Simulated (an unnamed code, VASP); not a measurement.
**Cross-check of Ge (Germanium) between VASP and the unnamed code**

Wanted: the spread between two codes on one cell, functional and k mesh. The cell is taken from a series of runs on this material, whose earlier steps may have relaxed, scaled, displaced or heated it; both programs get it as it stands.

Program: the unnamed code. Level of theory: plane waves, with VASP 6.6.1 beside it; LDA. Results are calculated unless marked as measured.

## 1. The starting structure

The structure is tetragonal, space group I4_1/amd (No. 141). The conventional cell has a = 3.895 Å, b = 3.895 Å, c = 5.708 Å, α = 90.00°, β = 90.00°, γ = 90.00°. Nearest to Ge lie 4 Ge at 2.41 Å.

Coordinates:

```cif
data_structure
_symmetry_space_group_name_H-M 'P 1'
_symmetry_Int_Tables_number 1
_cell_length_a 3.9663
_cell_length_b 3.9663
_cell_length_c 3.8954
_cell_angle_alpha 60.589
_cell_angle_beta 60.589
_cell_angle_gamma 58.822
_cell_volume 43.30
loop_
_atom_site_label
_atom_site_type_symbol
_atom_site_fract_x
_atom_site_fract_y
_atom_site_fract_z
_atom_site_occupancy
Ge1 Ge 0.50000 0.50000 0.50000 1
Ge2 Ge 0.75000 0.75000 0.75000 1
```

## 2. VASP: zone-centre phonons, LDA

Second derivatives magnify differences that forces hide, and they need a tight electronic threshold.

Lines of VASP's logs that name or quote its potential files are left out.

Input file INCAR:

```
SYSTEM = Ge
PREC = Accurate
ENCUT = 500
EDIFF = 1E-08
NELM = 120
ISMEAR = 1
SIGMA = 0.2
LREAL = .FALSE.
ALGO = Normal
GGA = PW92
NBANDS = 20
LORBIT = 11
LWAVE = .FALSE.
LCHARG = .FALSE.
ISIF = 2
IBRION = 8
LASPH = .TRUE.
GGA_COMPAT = .FALSE.
KPAR = 2
```

Input file POSCAR:

```
Ge
1.0
    0.0000000000      2.7544971164      2.8537852083
    2.7544971164      0.0000000000      2.8537852083
    2.7544971164      2.7544971164      0.0000000000
Ge
2
Direct
    0.5000000000      0.5000000000      0.5000000000
    0.7500000000      0.7500000000      0.7500000000
```

Input file KPOINTS:

```
Automatic mesh
0
Gamma
16 16 16
0 0 0
```

Potentials, in the order of the species: Ge_d (LDA family, release 64).

The run is started by

```console
mpirun -np 2 vasp_std
```

Numbers of over 12 decimals in the logs are rounded to 6 here.

What it wrote:

```text
[banner, memory and clock lines left out]
running    2 mpi-ranks, on    1 nodes
 distrk:  each k-point on    1 cores,    2 groups
 distr:  one band on    1 cores,    1 groups

 POSCAR found type information on POSCAR Ge
 POSCAR found :  1 types and       2 ions
|                                                                             |
|               ----> ADVICE to this user running VASP <----                  |
|                                                                             |
|     You enforced a specific xc type in the INCAR file but a different       |
|     [... a line on the potential file left out ...]
|     I HOPE YOU KNOW WHAT YOU ARE DOING!                                     |
|                                                                             |

 LDA part: xc-table for (Slater(with rela. corr.)+PW92), standard interpolation
 POSCAR, INCAR and KPOINTS ok, starting setup
 FFT: planning ... GRIDC
 FFT: planning ... GRID_SOFT
 FFT: planning ... GRID
 WAVECAR not read
 entering main loop
       N       E                     dE             d eps       ncg     rms          rms(c)
DAV:   1     0.181710259593E+03    0.18171E+03   -0.14652E+04 15048   0.374E+03
DAV:   2     0.145144194121E+02   -0.16720E+03   -0.16278E+03 13996   0.580E+02
DAV:   3    -0.979873704027E+01   -0.24313E+02   -0.24151E+02 15648   0.143E+02
DAV:   4    -0.105518894111E+02   -0.75315E+00   -0.75264E+00 15692   0.296E+01
DAV:   5    -0.105639561545E+02   -0.12067E-01   -0.12066E-01 15620   0.405E+00    0.348E+00
DAV:   6    -0.104335405294E+02    0.13042E+00   -0.42473E-02 15544   0.165E+00    0.199E+00
DAV:   7    -0.103688057634E+02    0.64735E-01   -0.84502E-02 14716   0.213E+00    0.143E-01
DAV:   8    -0.103695295181E+02   -0.72375E-03   -0.58743E-03 15776   0.849E-01    0.437E-02
DAV:   9    -0.103695583032E+02   -0.28785E-04   -0.91971E-05 16176   0.988E-02    0.136E-02
DAV:  10    -0.103695547270E+02    0.35762E-05   -0.97041E-06 18668   0.476E-02    0.438E-03
DAV:  11    -0.103695545261E+02    0.20086E-06   -0.11346E-06 15136   0.800E-03    0.184E-03
DAV:  12    -0.103695545248E+02    0.13233E-08   -0.81081E-08 18916   0.474E-03
   1 F= -.10369555E+02 E0= -.10369648E+02  d E =0.280591E-03
 Linear response reoptimize wavefunctions to high precision
DAV:   1    -0.103695545244E+02    0.41928E-09   -0.46033E-09 13792   0.595E-04
DAV:   2    -0.103695545244E+02   -0.42746E-10   -0.17652E-10  9024   0.153E-04
 Linear response DOF=           2
 Linear response progress:
  Degree of freedom:   1/  2
       N       E                     dE             d eps       ncg     rms          rms(c)
RMM:   1    -0.187815381891E+00   -0.18782E+00    0.87952E+00 53287   0.455E+01
RMM:   2    -0.195374682521E+00   -0.75593E-02   -0.14021E-02 70954   0.114E+00    0.771E-02
RMM:   3    -0.195447860743E+00   -0.73178E-04   -0.98860E-04 75843   0.326E-01    0.444E-02
RMM:   4    -0.195408538826E+00    0.39322E-04   -0.68324E-05 80619   0.831E-02    0.489E-03
RMM:   5    -0.195415535548E+00   -0.69967E-05   -0.41327E-06 77620   0.188E-02    0.249E-03
RMM:   6    -0.195426499701E+00   -0.10964E-04   -0.39147E-07 78903   0.519E-03    0.322E-04
RMM:   7    -0.195425809307E+00    0.69039E-06    0.33530E-08 80942   0.166E-03    0.195E-04
RMM:   8    -0.195425287282E+00    0.52202E-06    0.85686E-09 81757   0.581E-04    0.375E-05
RMM:   9    -0.195425129532E+00    0.15775E-06    0.59184E-09 82068   0.265E-04    0.159E-05
RMM:  10    -0.195425208165E+00   -0.78634E-07   -0.19759E-09 82416   0.134E-04    0.478E-06
RMM:  11    -0.195425217619E+00   -0.94539E-08   -0.12977E-08 82888   0.832E-05    0.240E-06
 first order change of Fermi-energy   0.51815E-04
 force on displaced ion       1 direction 1 : -12.090   0.000  -0.000
 Linear response progress:
  Degree of freedom:   2/  2
       N       E                     dE             d eps       ncg     rms          rms(c)
RMM:   1    -0.188190595108E+00   -0.18819E+00    0.85339E+00 30000   0.449E+01
RMM:   2    -0.195756979513E+00   -0.75664E-02   -0.14139E-02 40280   0.115E+00    0.802E-02
RMM:   3    -0.195851681454E+00   -0.94702E-04   -0.99934E-04 43005   0.324E-01    0.461E-02
RMM:   4    -0.195831811532E+00    0.19870E-04   -0.65609E-05 45747   0.822E-02    0.464E-03
RMM:   5    -0.195837617039E+00   -0.58055E-05   -0.44022E-06 44052   0.188E-02    0.244E-03
RMM:   6    -0.195846734764E+00   -0.91177E-05   -0.33958E-07 44483   0.506E-03    0.293E-04
RMM:   7    -0.195846035699E+00    0.69906E-06   -0.13579E-07 45756   0.166E-03    0.171E-04
RMM:   8    -0.195845374081E+00    0.66162E-06   -0.55510E-08 45970   0.602E-04    0.385E-05
RMM:   9    -0.195845247030E+00    0.12705E-06   -0.29997E-08 46503   0.273E-04    0.161E-05
RMM:  10    -0.195845363048E+00   -0.11602E-06   -0.27977E-08 46337   0.138E-04    0.504E-06
RMM:  11    -0.195845380471E+00   -0.17422E-07   -0.31874E-08 47568   0.844E-05    0.232E-06
RMM:  12    -0.195845396898E+00   -0.16427E-07   -0.19245E-08 46801   0.615E-05    0.104E-06
RMM:  13    -0.195845405107E+00   -0.82091E-08   -0.10107E-08 42803   0.510E-05    0.171E-07
 first order change of Fermi-energy   0.30024E-03
 force on displaced ion       1 direction 3 :   0.000   0.000 -11.983
 Linear response finished
```

Parts of OUTCAR (step 2):

```text
ion  position               nearest neighbor table
   1  0.500  0.500  0.500-   2 2.41   2 2.41   2 2.41   2 2.41
   2  0.750  0.750  0.750-   1 2.41   1 2.41   1 2.41   1 2.41

  LATTYP: Found a body centered tetragonal cell.
 ALAT       =     3.8954471795
 C/A-ratio  =     1.4651900420

 Subroutine GETGRP returns: Found 16 space group operations
 (whereof  8 operations were pure point group operations)

The static configuration has the point symmetry D_2d.
 The point group associated with its full space group is D_4h.

 Found    349 irreducible k-points:

   k-points           NKPTS =    349   k-points in BZ     NKDIM =    349   number of bands    NBANDS=     20

   dimension x,y,z NGX =    30 NGY =   30 NGZ =   28
   dimension x,y,z NGXF=    60 NGYF=   60 NGZF=   56

   ENCUT  =  500.0 eV  36.75 Ry    6.06 a.u.   7.23  7.23  7.10*2*pi/ulx,y,z

   NELECT =      28.0000    total number of electrons

 k-points in reciprocal lattice and weights: Automatic mesh
   0.00000000  0.00000000  0.00000000       0.000
   0.06250000  0.00000000  0.00000000       0.002
   0.12500000  0.00000000  0.00000000       0.002
   0.18750000 -0.00000000  0.00000000       0.002
   0.25000000  0.00000000  0.00000000       0.002
   0.31250000  0.00000000  0.00000000       0.002
   0.37500000 -0.00000000  0.00000000       0.002
   0.43750000 -0.00000000  0.00000000       0.002
   0.50000000  0.00000000  0.00000000       0.001
[...]
-0.31250000  0.18750000  0.50000000       0.001
  -0.25000000  0.25000000  0.50000000       0.000

 average (electrostatic) potential at core
       1 -75.0233       2 -75.0233

  Total        0.7934402      0.7934402      0.0111720      0.0000000      0.0000000      0.0000000
  in kB       29.3554570     29.3554570      0.4133369      0.0000000      0.0000000      0.0000000
  external PRESSURE =      19.7080837 kB  Pullay stress =       0.0000000 kB

  energy-cutoff  :      500.00
  volume of cell :       43.30
      direct lattice vectors                 reciprocal lattice vectors
     0.000000000  2.754497116  2.853785208    -0.181521337  0.181521337  0.175205898
     2.754497116  0.000000000  2.853785208     0.181521337 -0.181521337  0.175205898
     2.754497116  2.754497116  0.000000000     0.181521337  0.181521337 -0.175205898

 POSITION                                       TOTAL-FORCE (eV/Angst)
 -----------------------------------------------------------------------------------
      2.75450      2.75450      2.85379         0.000000      0.000000      0.000000
      4.13175      4.13175      4.28068        -0.000000     -0.000000     -0.000000
 -----------------------------------------------------------------------------------
    total drift:                                0.000000     -0.000000     -0.000000

 Eigenvectors and eigenvalues of the dynamical matrix
 ----------------------------------------------------

   1 f  =    9.021546 THz    56.684045 2PiTHz  300.926380 cm-1    37.310099 meV
             X         Y         Z           dx          dy          dz
      2.754497  2.754497  2.853785     0.707107   -0.000000   -0.000000
      4.131746  4.131746  4.280678    -0.707107    0.000000   -0.000000

   2 f  =    9.021546 THz    56.684045 2PiTHz  300.926380 cm-1    37.310099 meV
             X         Y         Z           dx          dy          dz
      2.754497  2.754497  2.853785    -0.000000   -0.707107    0.000000
      4.131746  4.131746  4.280678     0.000000    0.707107    0.000000

   3 f  =    8.981530 THz    56.432615 2PiTHz  299.591582 cm-1    37.144605 meV
             X         Y         Z           dx          dy          dz
      2.754497  2.754497  2.853785     0.000000    0.000000    0.707107
      4.131746  4.131746  4.280678     0.000000    0.000000   -0.707107

   4 f  =    0.000000 THz     0.000001 2PiTHz    0.000005 cm-1     0.000001 meV
             X         Y         Z           dx          dy          dz
      2.754497  2.754497  2.853785     0.704483    0.049201   -0.035816
      4.131746  4.131746  4.280678     0.704483    0.049201   -0.035816

   5 f  =    0.000000 THz     0.000000 2PiTHz    0.000003 cm-1     0.000000 meV
             X         Y         Z           dx          dy          dz
      2.754497  2.754497  2.853785     0.019014   -0.573271   -0.413520
      4.131746  4.131746  4.280678     0.019014   -0.573271   -0.413520

   6 f/i=    0.000000 THz     0.000000 2PiTHz    0.000002 cm-1     0.000000 meV
             X         Y         Z           dx          dy          dz
      2.754497  2.754497  2.853785    -0.057810    0.411023   -0.572467
      4.131746  4.131746  4.280678    -0.057810    0.411023   -0.572467

 ELASTIC MODULI CONTR FROM IONIC RELAXATION (kBar)
 Direction    XX          YY          ZZ          XY          YZ          ZX
 --------------------------------------------------------------------------------
 XX           0.0000      0.0000      0.0000      0.0000      0.0000      0.0000
 YY           0.0000      0.0000      0.0000      0.0000      0.0000      0.0000
 ZZ           0.0000      0.0000      0.0000      0.0000      0.0000      0.0000
 XY           0.0000      0.0000      0.0000   -263.5843      0.0000      0.0000
 YZ           0.0000      0.0000      0.0000      0.0000   -275.8810      0.0000
 ZX           0.0000      0.0000      0.0000      0.0000      0.0000   -245.1128
 --------------------------------------------------------------------------------
```

The gap is under twice the smearing width, so the edge states are partly filled and the run can't tell a small gap from a semimetal. Methfessel-Paxton smearing is not meant for a cell with a gap.

## 3. The unnamed code: zone-centre phonons, LDA

The unnamed code runs on its PAW soft_1 files.

The same cell, functional (in two slightly different forms), mesh and smearing now go to the unnamed code, which takes its cutoff from its data sets.

Input file input.yaml:

```yaml
crystal:
  lattice:
    - [0.0, 2.7544971164, 2.8537852083]
    - [2.7544971164, 0.0, 2.8537852083]
    - [2.7544971164, 2.7544971164, 0.0]
  atoms:
    - { symbol: Ge, position: [0.5, 0.5, 0.5] }
    - { symbol: Ge, position: [0.75, 0.75, 0.75] }
kpoints:
  mp_grid: { grid: [16, 16, 16] }
hamiltonian:
  xc: lda
  pseudopotentials: { kind: paw, paw: { folder: soft_1 }, xc_functional: pbe }
scf:
  occupations: { method: methfessel_paxton, width: 0.2 }
output:
  eigenvalues: true
phonons:
  method: dfpt
```

The run is started by

```console
dft run input.yaml --threads 4 --pin off --max-ram 10240MiB --backend cpu --events-out ev --progress --plain --runs-dir out
```

What it wrote:

```text
zone centre: on kpoints.mp_grid the ground state, and the responses unless they are solved on pairs of k-points, stand on 621 of the mesh's 4096 k-points, reduced under 4 symmetry operations, with k and −k counted as one. Each operation leaves every solved displacement unchanged or reverses it
Engine: dft, aarch64-unknown-linux-gnu
Pseudopotentials: kind: paw
Pseudopotential: Ge, paw, valence charge 14, recommended cutoff 420 eV (normal), soft_1/Ge.paw
Functional definition: SPW92
  exchange = slater_x
  correlation = pw_c
Crystal: 2 atoms, lattice volume = 43.305 Å³
Basis set: ecut = 420 eV, 869 PW (Γ), exchange–correlation on 64×64×64 points (8 copies of the dense FFT grid, shifted against one another)
Bands: 18, of which v1, the nominal top of the filled ones, is band 14 counted from 1 (13 counted from 0)
Symmetry: 16 space group operations
k-points: 621 of 4096 (irreducible under 4 space group operations, time reversal used)
Non-local potential: Ge, projectors of the file, l = 0: 2, l = 1: 2, l = 2: 3, l = 3: 1
PAW form: soft (Blöchl's): semilocal exchange-correlation on the pseudo side does not see the compensation charge
PAW frozen core: Ge, regenerated for the run's functional, and the local potential with it (the file was generated under x = pbe(κ = 0.804, μ = 0.219515), c = pbe(β = 0.066725))
PAW one-centre angular grid: Ge, 590 points (default); XC on 64 Gauss nodes
Initial density: superposition of atomic densities (chi_scale 0.1, normalization cell)
Initial wavefunctions: pseudopotential atomic-orbital guess
Functional: x = slater, c = lda
SCF iter   1: F=—  HF=-8431.583556 eV  |F-HF|=—  |Δ(HF+E_count)|=         —  Δρ=3.68e-2  dr2=5.33e-1  ethr=3.10e-3  ⟨swp⟩=5.1  Hψ=51728  notcnv=0
preconditioner: auto → Kerker (q_TF=auto, 2.537 Å⁻¹)  [metal: Δε(μ)=0.065 eV  Ē_g=23.600 eV  σ=0.200 eV  W_gap=0.27  n_scr=14 (ndim 8)  ℏωp=29.9 eV  f_vac=0.000  D(μ)=0.02/eV (n_scr^D=0)]
SCF iter   2: F=—  HF=-8431.516856 eV  |F-HF|=—  |Δ(HF+E_count)|=   6.67e-2  S|Δr|=    0.00e0  Δρ=2.40e-2  dr2=2.64e-1  ethr=1.90e-3  ⟨swp⟩=1.1  Hψ=16178  notcnv=0
SCF iter   3: F=—  HF=-8431.440619 eV  |F-HF|=—  |Δ(HF+E_count)|=   7.62e-2  S|Δr|=    0.00e0  Δρ=4.04e-3  dr2=1.17e-2  ethr=9.45e-4  ⟨swp⟩=2.0  Hψ=16096  notcnv=0
SCF iter   4: F=—  HF=-8431.439731 eV  |F-HF|=—  |Δ(HF+E_count)|=   8.88e-4  S|Δr|=    0.00e0  Δρ=2.20e-3  dr2=2.99e-3  ethr=4.19e-5  ⟨swp⟩=2.0  Hψ=17393  notcnv=0
SCF iter   5: F=—  HF=-8431.439197 eV  |F-HF|=—  |Δ(HF+E_count)|=   5.34e-4  S|Δr|=    0.00e0  Δρ=7.17e-4  dr2=1.30e-4  ethr=1.07e-5  ⟨swp⟩=2.0  Hψ=19875  notcnv=0
SCF iter   6: F=—  HF=-8431.439163 eV  |F-HF|=—  |Δ(HF+E_count)|=   3.43e-5  S|Δr|=    0.00e0  Δρ=1.19e-4  dr2=3.78e-6  ethr=4.66e-7  ⟨swp⟩=2.0  Hψ=19153  notcnv=0
SCF iter   7: F=—  HF=-8431.439168 eV  |F-HF|=—  |Δ(HF+E_count)|=   5.83e-6  S|Δr|=    0.00e0  Δρ=3.23e-5  dr2=3.00e-7  ethr=1.35e-8  ⟨swp⟩=2.0  Hψ=19808  notcnv=0
SCF iter   8: F=—  HF=-8431.439169 eV  |F-HF|=—  |Δ(HF+E_count)|=   1.09e-6  S|Δr|=    0.00e0  Δρ=6.76e-6  dr2=1.51e-8  ethr=1.07e-9  ⟨swp⟩=2.0  Hψ=19582  notcnv=0
SCF iter   9: F=—  HF=-8431.439169 eV  |F-HF|=—  |Δ(HF+E_count)|=   2.10e-8  S|Δr|=    0.00e0  Δρ=1.07e-6  dr2=4.08e-10  ethr=5.40e-11  ⟨swp⟩=2.0  Hψ=19810  notcnv=0
SCF iter  10: F=-8431.439169 eV  HF=-8431.439169 eV  |F-HF|=7.28e-12  |Δ(HF+E_count)|=  6.69e-10  S|Δr|=    0.00e0  Δρ=9.74e-8  dr2=2.97e-12  ethr=1.00e-12  ⟨swp⟩=4.1  Hψ=53328  notcnv=0
SCF 1 converged in 10 iterations: F = -8431.439169 eV  dr2 = 2.97e-12
  greatest PAW one-centre occupation: 0.998 electrons in one spin orbital (limit 2), on the Ge atom at site 1 (counted from 0), in its partial waves of l = 2
DFPT response loops at Γ: preconditioner auto → Kerker (q_TF=auto, 2.537 Å⁻¹) (partly filled bands, converged f_vac=0.047); β = 1.00, the filter's whole step (`scf.mixing.beta` (0.50) is not read by the response loops under this deck's `scf.mixing.preconditioner`; to damp them name `kerker` or `kerker_dos`, under which they read `scf.mixing.beta`, and type it under 1.00, their step now; both keys bind the ground state too); Broyden in place of MSR1
SCF converged after 10 iterations
Stability not checked: this state was not tested for a lower state beside it, because cold or Methfessel-Paxton smearing, or corrected tetrahedra, fill the levels in a way that the test cannot read (fill_not_monotonic; see scf.lower_state_search)
Free energy (F): -8431.439169 eV
Harris-Foulkes:  -8431.439169 eV  (|F-HF|=7.28e-12)
Internal energy: -8431.439424 eV  (E = F + TS)
E sigma→0 (E₀):  -8431.439233 eV
Entropy (-TS):   0.000255 eV (0.127 meV/atom)
Fermi energy:    8.931182 eV
Step filling:    the computed levels leave a gap of 0.0632 eV = 0.3 smearing widths at the electron count; against every level under it full and every level over it empty, smearing changes F+E_penalty+E_count by +0.085 meV and its σ→0 estimate by +0.021 meV
--- Per-component energies (eV) ---
  E_band       = -296.726396
  E_kinetic    = 187.887352
  E_local      = -4445.940053  (includes V_loc(G=0)·N_el)
  E_nonlocal   = 442.441503
  E_hartree    = 2121.141055
  E_xc         = -143.546937
  E_vxc        = -132.188230  (∫ρ·V_xc dr)
  E_paw        = -3869.373076  (= ΣΔE_a)
  E_vpaw       = -591.209130  (= ΣTr[D̂ρ^β])
  E_aug_tail   = 0.000031  (compensation charges beyond the density's cutoff)
  E_ewald      = -2727.865954
  E_core_change = 3.816653  (= ΣΔE_core)
  E_smearing   = 0.000255  (= −TS)
  E_closure    = -0.000000  (closes the sum)
  Σ components = -8431.439169   (vs F -8431.439169, Δ=0.00e0)
--- Band table (eV; the first three rows and the last of 621) ---
  k-point 0: bands = [... 10 lower, -4.3274, 8.6352, 8.9283, 8.9283, 9.0423, 11.3266, 11.3266, 11.4972]
  k-point 1: bands = [... 10 lower, -4.2776, 7.7241, 8.6327, 8.8256, 9.7820, 11.4678, 11.4869, 11.6928]
  k-point 2: bands = [... 10 lower, -4.1292, 6.4545, 8.3696, 8.5829, 9.9409, 11.8104, 11.8634, 12.4180]
  k-point 620: bands = [... 10 lower, -0.4010, -0.4010, 5.7761, 5.7761, 9.6378, 9.6378, 18.5773, 18.5773]
--- Phonons (Γ-DFPT): 2 representative perturbations + reference, on 621 of 4096 k-points (Σ response iterations 6) ---
  k mesh reduced under 4 symmetry operations, with k and −k counted as one. Each operation leaves every solved displacement unchanged or reverses it
  ASR residual: 1.687e-5 → 0.000e0 eV/Å²; symmetrization residual: 1.795e-12 eV/Å²
  ASR residual per site (eV/Å²): 1.69e-5 1.69e-5
  Γ frequencies (cm⁻¹): 0.00 0.00 0.00 297.93 299.59 299.59
  non-analytic LO–TO correction: not included (Born effective charges unavailable; polar crystals: no LO–TO splitting at Γ)
```

Elapsed: 32 s, on 4 threads of Arm Neoverse V2, shared host; peak memory 1.6 GiB.

## 4. Comparison

Known differences besides the potentials themselves: the cutoff is 420 eV in the unnamed code and 500 eV in VASP; VASP's log shows a relativistic correction to its local exchange, the unnamed code's none. Total energies have different zeros and are not compared.

The two programs side by side:

| quantity | unnamed code | VASP | difference |
| --- | --- | --- | --- |
| optical mode 1 (cm⁻¹) | 297.9 | 299.6 | -0.55 % |
| optical mode 2 to 3 (cm⁻¹) | 299.6 | 300.9 | -0.44 % |

Modes are paired by rising frequency, not by their patterns, so a pair may set unlike modes beside each other; they are those without the splitting of longitudinal modes.

## 5. Results

| Quantity | Value |
| --- | --- |
| r.m.s. difference of the optical zone-centre modes, each program's sorted by frequency (zone-centre phonons, LDA) | 1.5 cm⁻¹ |
| difference in optical mode 1 (zone-centre phonons, LDA) | -0.6 % |

What this shows: The r.m.s. difference of the optical zone-centre modes, each program's sorted by frequency is 1.5 cm⁻¹ (zone-centre phonons, LDA). Among the rows given in per cent, the largest difference of the zone-centre phonons, LDA pair is in optical mode 1, -0.6 %. How closely two codes agree says nothing of how well the functional describes the real material.

[Lines on the potential files, build, host, timing and source positions are cut from VASP's logs without a mark.]

[Logs are printed without paths, hosts, clocks, repeated set-up lines and the standing remarks that a program may print on its own settings, such as how far it seeks lower states.]

[Hosts, paths, dates, database ids (printed as entryN), source tags and the programs' standing remarks are cut or masked in the printed files.]

[VASP runs that did not converge can be left out without a line of their own.]
